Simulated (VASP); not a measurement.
# EuAgSeF (P4/nmm) in VASP: single point with LDA

Aim: the single point of EuAgSeF with LDA.

Program: VASP 6.6.1. These are calculated values, not measurements. Logs are shortened: lines on timing, memory, paths and dates and some standing lists are left out, and cuts for length are marked.

## 1. The crystal as given

It takes space group P4/nmm (No. 129, tetragonal). Conventional cell: a = 4.154 Å, b = 4.154 Å, c = 9.218 Å, α = 90.00°, β = 90.00°, γ = 90.00°. Eu (site symmetry 4mm) is surrounded by 4 F at 2.51 Å. Ag (site symmetry -4m2) is surrounded by 4 Se at 2.76 Å and 4 Ag at 2.94 Å. Se (site symmetry 4mm) has 4 Ag at 2.76 Å as nearest neighbours. F (site symmetry -4m2) is surrounded by 4 Eu at 2.51 Å.

## 2. Single point, LDA, collinear spin, typed start

File INCAR:

```
  PREC = Accurate
  ENCUT = 520
  EDIFF = 1E-6
  ISMEAR = -1
  SIGMA = 0.02
  LREAL = False
  LASPH = True
  NELM = 150
  ALGO = Fast
  ISIF = 2
  LWAVE = False
  LCHARG = False
  ISPIN = 2
  MAGMOM = 7 7 0 0 0 0 0 0
  LORBIT = 11
  LMAXMIX = 6
  GGA = CA
  NBANDS = 55
```

File KPOINTS:

```
Automatic mesh
0
Gamma
  5 5 3
```

File POSCAR:

```
EuAgSeF
1.0
    4.1542700000      0.0000000000      0.0000000000
    0.0000000000      4.1542700000      0.0000000000
    0.0000000000      0.0000000000      9.2183000000
Eu Ag Se F
2 2 2 2
Direct
    0.5000000000      0.0000000000      0.3475800000
    0.0000000000      0.5000000000      0.6524200000
    0.0000000000      0.0000000000      0.0000000000
    0.5000000000      0.5000000000      0.0000000000
    0.0000000000      0.5000000000      0.1968000000
    0.5000000000      0.0000000000      0.8032000000
    0.0000000000      0.0000000000      0.5000000000
    0.5000000000      0.5000000000      0.5000000000
```

Potentials or basis: VASP PAW PBE potentials, release 64 (Eu, Ag, Se, F).

Run with:

```
$ cat potpaw_PBE.64/Eu/POTCAR potpaw_PBE.64/Ag/POTCAR potpaw_PBE.64/Se/POTCAR potpaw_PBE.64/F/POTCAR > POTCAR
$ mpirun -np 1 vasp_std > vasp.out
```

OUTCAR:

```text
PREC = Accurate
   ENCUT = 520
   EDIFF = 1E-6
   ISMEAR = -1
   LREAL = False
   LASPH = True
   NELM = 150
   ISIF = 2
   ISPIN = 2
   LORBIT = 11
   GGA = CA

 ion  position               nearest neighbor table
   1  0.500  0.000  0.348-   7 2.51   8 2.51   8 2.51   7 2.51
   2  0.000  0.500  0.652-   7 2.51   8 2.51   7 2.51   8 2.51
   3  0.000  0.000  0.000-   5 2.76   6 2.76   5 2.76   6 2.76   4 2.94   4 2.94   4 2.94   4 2.94

   4  0.500  0.500  0.000-   5 2.76   6 2.76   6 2.76   5 2.76   3 2.94   3 2.94   3 2.94   3 2.94

   5  0.000  0.500  0.197-   3 2.76   4 2.76   3 2.76   4 2.76
   6  0.500  0.000  0.803-   3 2.76   4 2.76   4 2.76   3 2.76
   7  0.000  0.000  0.500-   1 2.51   2 2.51   2 2.51   1 2.51
   8  0.500  0.500  0.500-   1 2.51   2 2.51   1 2.51   2 2.51

  LATTYP: Found a simple tetragonal cell.
 ALAT       =     4.1542700000
 C/A-ratio  =     2.2189939508

  Lattice vectors:

 A1 = (   4.1542700000,   0.0000000000,   0.0000000000)
 A2 = (   0.0000000000,   4.1542700000,   0.0000000000)
 A3 = (   0.0000000000,   0.0000000000,   9.2183000000)

Analysis of symmetry for initial positions (statically):
=====================================================================
 Subroutine PRICEL returns:
 Original cell was already a primitive cell.

 Routine SETGRP: Setting up the symmetry group for a
 simple tetragonal supercell.

 Subroutine GETGRP returns: Found 16 space group operations
 (whereof  8 operations were pure point group operations)
 out of a pool of 16 trial point group operations.

The static configuration has the point symmetry D_2d.
 The point group associated with its full space group is D_4h.

Analysis of symmetry for dynamics (positions and initial velocities):
=====================================================================
 Subroutine PRICEL returns:
 Original cell was already a primitive cell.

 Routine SETGRP: Setting up the symmetry group for a
 simple tetragonal supercell.

 Subroutine GETGRP returns: Found 16 space group operations
 (whereof  8 operations were pure point group operations)
 out of a pool of 16 trial point group operations.

The dynamic configuration has the point symmetry D_2d.
 The point group associated with its full space group is D_4h.

Analysis of structural, dynamic, and magnetic symmetry:
=====================================================================
 Subroutine PRICEL returns:
 Original cell was already a primitive cell.

 Routine SETGRP: Setting up the symmetry group for a
 simple tetragonal supercell.

 Subroutine GETGRP returns: Found 16 space group operations
 (whereof  8 operations were pure point group operations)
 out of a pool of 16 trial point group operations.

The overall configuration has the point symmetry D_2d.
 The point group associated with its full space group is D_4h.

 Subroutine INISYM returns: Found 16 space group operations
 (whereof  8 operations are pure point group operations),
 and found     1 'primitive' translations

----------------------------------------------------------------------------------------

                                     Primitive cell

  volume of cell :     159.0890

  direct lattice vectors                    reciprocal lattice vectors
     4.154270000  0.000000000  0.000000000     0.240716179  0.000000000  0.000000000
     0.000000000  4.154270000  0.000000000     0.000000000  0.240716179  0.000000000
     0.000000000  0.000000000  9.218300000     0.000000000  0.000000000  0.108479872

  length of vectors
     4.154270000  4.154270000  9.218300000     0.240716179  0.240716179  0.108479872

  position of ions in fractional coordinates (direct lattice)
     0.500000000  0.000000000  0.347580000
     0.000000000  0.500000000  0.652420000
     0.000000000  0.000000000  0.000000000
     0.500000000  0.500000000  0.000000000
     0.000000000  0.500000000  0.196800000
     0.500000000  0.000000000  0.803200000
     0.000000000  0.000000000  0.500000000
[... 57 lines left out ...]
   dimension x,y,z NGXF=    64 NGYF=   64 NGZF=  140
   ions per type =               2   2   2   2
   NGX,Y,Z   is equivalent  to a cutoff of  12.81, 12.81, 12.62 a.u.
   NGXF,Y,Z  is equivalent  to a cutoff of  25.61, 25.61, 25.25 a.u.
 SYSTEM =  unknown system
   PREC   = accura    normal or accurate (medium, high low for compatibility)
   ISTART =      0    job   : 0-new  1-cont  2-samecut
   ICHARG =      2    charge: 1-file 2-atom 10-const
   ISPIN  =      2    spin polarized calculation?
   LNONCOLLINEAR =      F non collinear calculations
   LSORBIT =      F    spin-orbit coupling
   LASPH  =      T    aspherical Exc in radial PAW
   ENCUT  =  520.0 eV  38.22 Ry    6.18 a.u.   7.72  7.72 17.14*2*pi/ulx,y,z
   NELM   =    150;   NELMIN=  2; NELMDL= -5     # of ELM steps
   EDIFF  = 0.1E-05   stopping-criterion for ELM
   LREAL  =      F    real-space projection
   EDIFFG = 0.1E-04   stopping-criterion for IOM
   NSW    =      0    number of steps for IOM
   IBRION =     -1    ionic relax: 0-MD 1-quasi-New 2-CG
   NFREE  =      0    steps in history (QN), initial steepest desc. (CG)
   ISIF   =      2    stress and relaxation
   ISYM   =      2    0-nonsym 1-usesym 2-fastsym
   POTIM  = 0.5000    time-step for ionic-motion
   TEBEG  =    0.0;   TEEND  =   0.0 temperature during run
   PSTRESS=    0.0 pullay stress
   NELECT =      82.0000    total number of electrons
   NUPDOWN=      -1.0000    fix difference up-down
   EMIN   =  10.00;   EMAX   =-10.00  energy-range for DOS
   EFERMI =   0.00;   METHOD = LEGACY
   ISMEAR =    -1;   SIGMA  =   0.02  broadening in eV -4-tet -1-fermi 0-gaus
   EFERMI_NEDOS =   21; number of points for ismear=-14 and -15
   IALGO  =     68    algorithm
   IMIX   =      4    mixing-type and parameters
     AMIX     =   0.40;   BMIX     =  1.00
     AMIX_MAG =   1.60;   BMIX_MAG =  1.00
  volume/ion in A,a.u.               =      19.89       134.20
  Fermi-wavevector in a.u.,A,eV,Ry     =   1.312601  2.480456 23.441764  1.722921
  Thomas-Fermi vector in A             =   2.442982
   LORBIT       =     11    0 simple, 1 ext, 2 COOP (PROOUT), +10 PAW based schemes
   GGA     = CA    functional components
   LHFCALC =     F    Hartree Fock is set to
   AEXX    =    0.0000 exact exchange contribution
   IVDW    =     0    specifies the selected vdW correction
   LEPSILON=     F    determine dielectric tensor
   LRPA    =     F    only Hartree local field effects (RPA)
 spin polarized calculation
 RMM-DIIS sequential band-by-band and
  energy-cutoff  :      520.00
  volume of cell :      159.09
 maximum number of plane-waves:      4298
 NGX is ok and might be reduce to    32
   NGX = 15   NGY = 15   NGZ = 35

 number of electron      82.0000017 magnetization      13.9199844

 Free energy of the ion-electron system (eV)
  ---------------------------------------------------
  ext. energy  EPLUGINS =         0.00000000
  ---------------------------------------------------
  free energy    TOTEN  =       -59.43752844 eV

  energy without entropy =      -59.42988733  energy(sigma->0) =      -59.43370788

 E-fermi :   5.1944     XC(G=0): -10.8169

 val. band max:        5.1432089446   @ k =   0.0000   0.0000   0.0000
 cond. band min:       5.3597397236   @ k =   0.2000   0.0000   0.0000
 fundamental gap:      0.2165307790
 Fermi energy:         5.1943691908

 spin component 1

 k-point     1 :       0.0000    0.0000    0.0000
  band No.  band energies     occupation
      1     -36.1633      1.00000
      2     -36.1399      1.00000
      3     -20.1396      1.00000
      4     -19.6645      1.00000
      5     -15.1693      1.00000
      6     -15.1693      1.00000
[... 661 lines left out ...]
     52       7.6228      0.00000
     53       8.1520      0.00000
 Fermi energy:         5.1943691908

 spin component 2

 k-point     1 :       0.0000    0.0000    0.0000
  band No.  band energies     occupation
      1     -33.3668      1.00000
      2     -33.3322      1.00000
      3     -20.0725      1.00000
      4     -19.6736      1.00000
      5     -13.1249      1.00000
      6     -13.1249      1.00000
[... 661 lines left out ...]
     52       9.5014      0.00000
     53       9.5052      0.00000
 [bands above 53 left out]

------------------------ aborting loop because EDIFF is reached ----------------------------------------

  FORCE on cell =-STRESS in cart. coord.  units (eV):
  Direction    XX          YY          ZZ          XY          YZ          ZX
  --------------------------------------------------------------------------------------
  -------------------------------------------------------------------------------------
  Total       -6.2757947     -6.2757947     -5.0974269      0.0000000      0.0000000      0.0000000
  in kB      -63.2031956    -63.2031956    -51.3359157      0.0000000      0.0000000      0.0000000
  external PRESSURE =     -59.2474357 kB  Pullay stress =       0.0000000 kB

 VOLUME and BASIS-vectors are now :
 -----------------------------------------------------------------------------
  energy-cutoff  :      520.00
  volume of cell :      159.09
      direct lattice vectors                 reciprocal lattice vectors
     4.154270000  0.000000000  0.000000000     0.240716179  0.000000000  0.000000000
     0.000000000  4.154270000  0.000000000     0.000000000  0.240716179  0.000000000
     0.000000000  0.000000000  9.218300000     0.000000000  0.000000000  0.108479872

 POSITION                                       TOTAL-FORCE (eV/Angst)
 -----------------------------------------------------------------------------------
      2.07714      0.00000      3.20410        -0.000000      0.000000      0.036233
      0.00000      2.07714      6.01420        -0.000000     -0.000000     -0.036233
      0.00000      0.00000      0.00000         0.000000     -0.000000      0.000000
      2.07714      2.07714      0.00000        -0.000000     -0.000000      0.000000
      0.00000      2.07714      1.81416        -0.000000      0.000000      0.184644
      2.07714      0.00000      7.40414        -0.000000     -0.000000     -0.184644
      0.00000      0.00000      4.60915        -0.000000     -0.000000      0.000000
      2.07714      2.07714      4.60915        -0.000000     -0.000000      0.000000
 -----------------------------------------------------------------------------------
    total drift:                               -0.000000     -0.000000      0.000000

  FREE ENERGIE OF THE ION-ELECTRON SYSTEM (eV)
  ---------------------------------------------------
  free  energy   TOTEN  =       -59.4375284361 eV

  energy  without entropy=      -59.4298873336  energy(sigma->0) =      -59.43370788

 total charge

# of ion       s       p       d       f       tot
--------------------------------------------------
    1        2.014   5.706   0.237   6.729  14.686
    2        2.014   5.706   0.237   6.729  14.686
    3        0.335   0.281   9.230   0.000   9.847
    4        0.335   0.281   9.230   0.000   9.847
    5        1.452   2.340   0.029   0.000   3.822
    6        1.452   2.340   0.029   0.000   3.822
    7        1.726   4.334   0.000   0.000   6.060
    8        1.726   4.334   0.000   0.000   6.060
--------------------------------------------------
tot         11.055  25.321  18.993  13.459  68.828

 magnetization (x)

# of ion       s       p       d       f       tot
--------------------------------------------------
    1       -0.010  -0.091   0.041   6.690   6.630
    2       -0.010  -0.091   0.041   6.690   6.630
    3        0.008   0.002   0.000   0.000   0.010
    4        0.008   0.002   0.000   0.000   0.010
    5        0.003  -0.012   0.003   0.000  -0.006
    6        0.003  -0.012   0.003   0.000  -0.006
    7       -0.000  -0.011   0.000   0.000  -0.012
    8       -0.000  -0.011   0.000   0.000  -0.012
--------------------------------------------------
tot          0.001  -0.226   0.089  13.379  13.243
```

It took 28 min on 1 thread of Intel Xeon Platinum 8488C (Sapphire Rapids), shared host; peak memory 0.32 GiB.

What came out:

```
Free energy                                           : -59.4375 eV
Pressure                                              : -5.9 GPa
Largest force                                         : 0.185 eV/Å
Band gap on the k mesh                                : none (metal or under the smearing width)
Net moment                                            : 13.92 μB per cell
Site moments                                          : Eu +6.63; Ag +0.01; Se -0.01; F -0.01 μB
Valence electrons inside the program's atomic spheres : Eu 14.69; Ag 9.85; Se 3.82; F 6.06
```

Forces in eV/Å, atoms in the order of the input:
```
Eu   0.000  0.000  0.036
Eu   0.000  0.000 -0.036
Ag   0.000  0.000  0.000
Ag   0.000  0.000  0.000
Se   0.000  0.000  0.185
Se   0.000  0.000 -0.185
F    0.000  0.000  0.000
F    0.000  0.000  0.000
```

Levels at points of the mesh, in eV from the Fermi level:
Spin up:
| k point | band 46 | band 47 | band 48 | band 49 | band 50 | band 51 |
| --- | --- | --- | --- | --- | --- | --- |
| (0.00, 0.00, 0.00) | -0.11 | -0.11 | -0.05 | -0.05 | 1.07 | 1.26 |
Spin down:
| k point | band 31 | band 32 | band 33 | band 34 | band 35 | band 36 | band 37 | band 38 |
| --- | --- | --- | --- | --- | --- | --- | --- | --- |
| (0.00, 0.00, 0.00) | -2.95 | -2.70 | -1.57 | -1.57 | -0.68 | 1.30 | 1.55 | 1.84 |

Caveat: the PAW data sets were made with another functional, which shifts forces and pressure a little; spin-orbit coupling is left out, which moves the levels of the heavy elements; without U or exact exchange the f levels are misplaced, which can close gaps and shift moments and volumes.
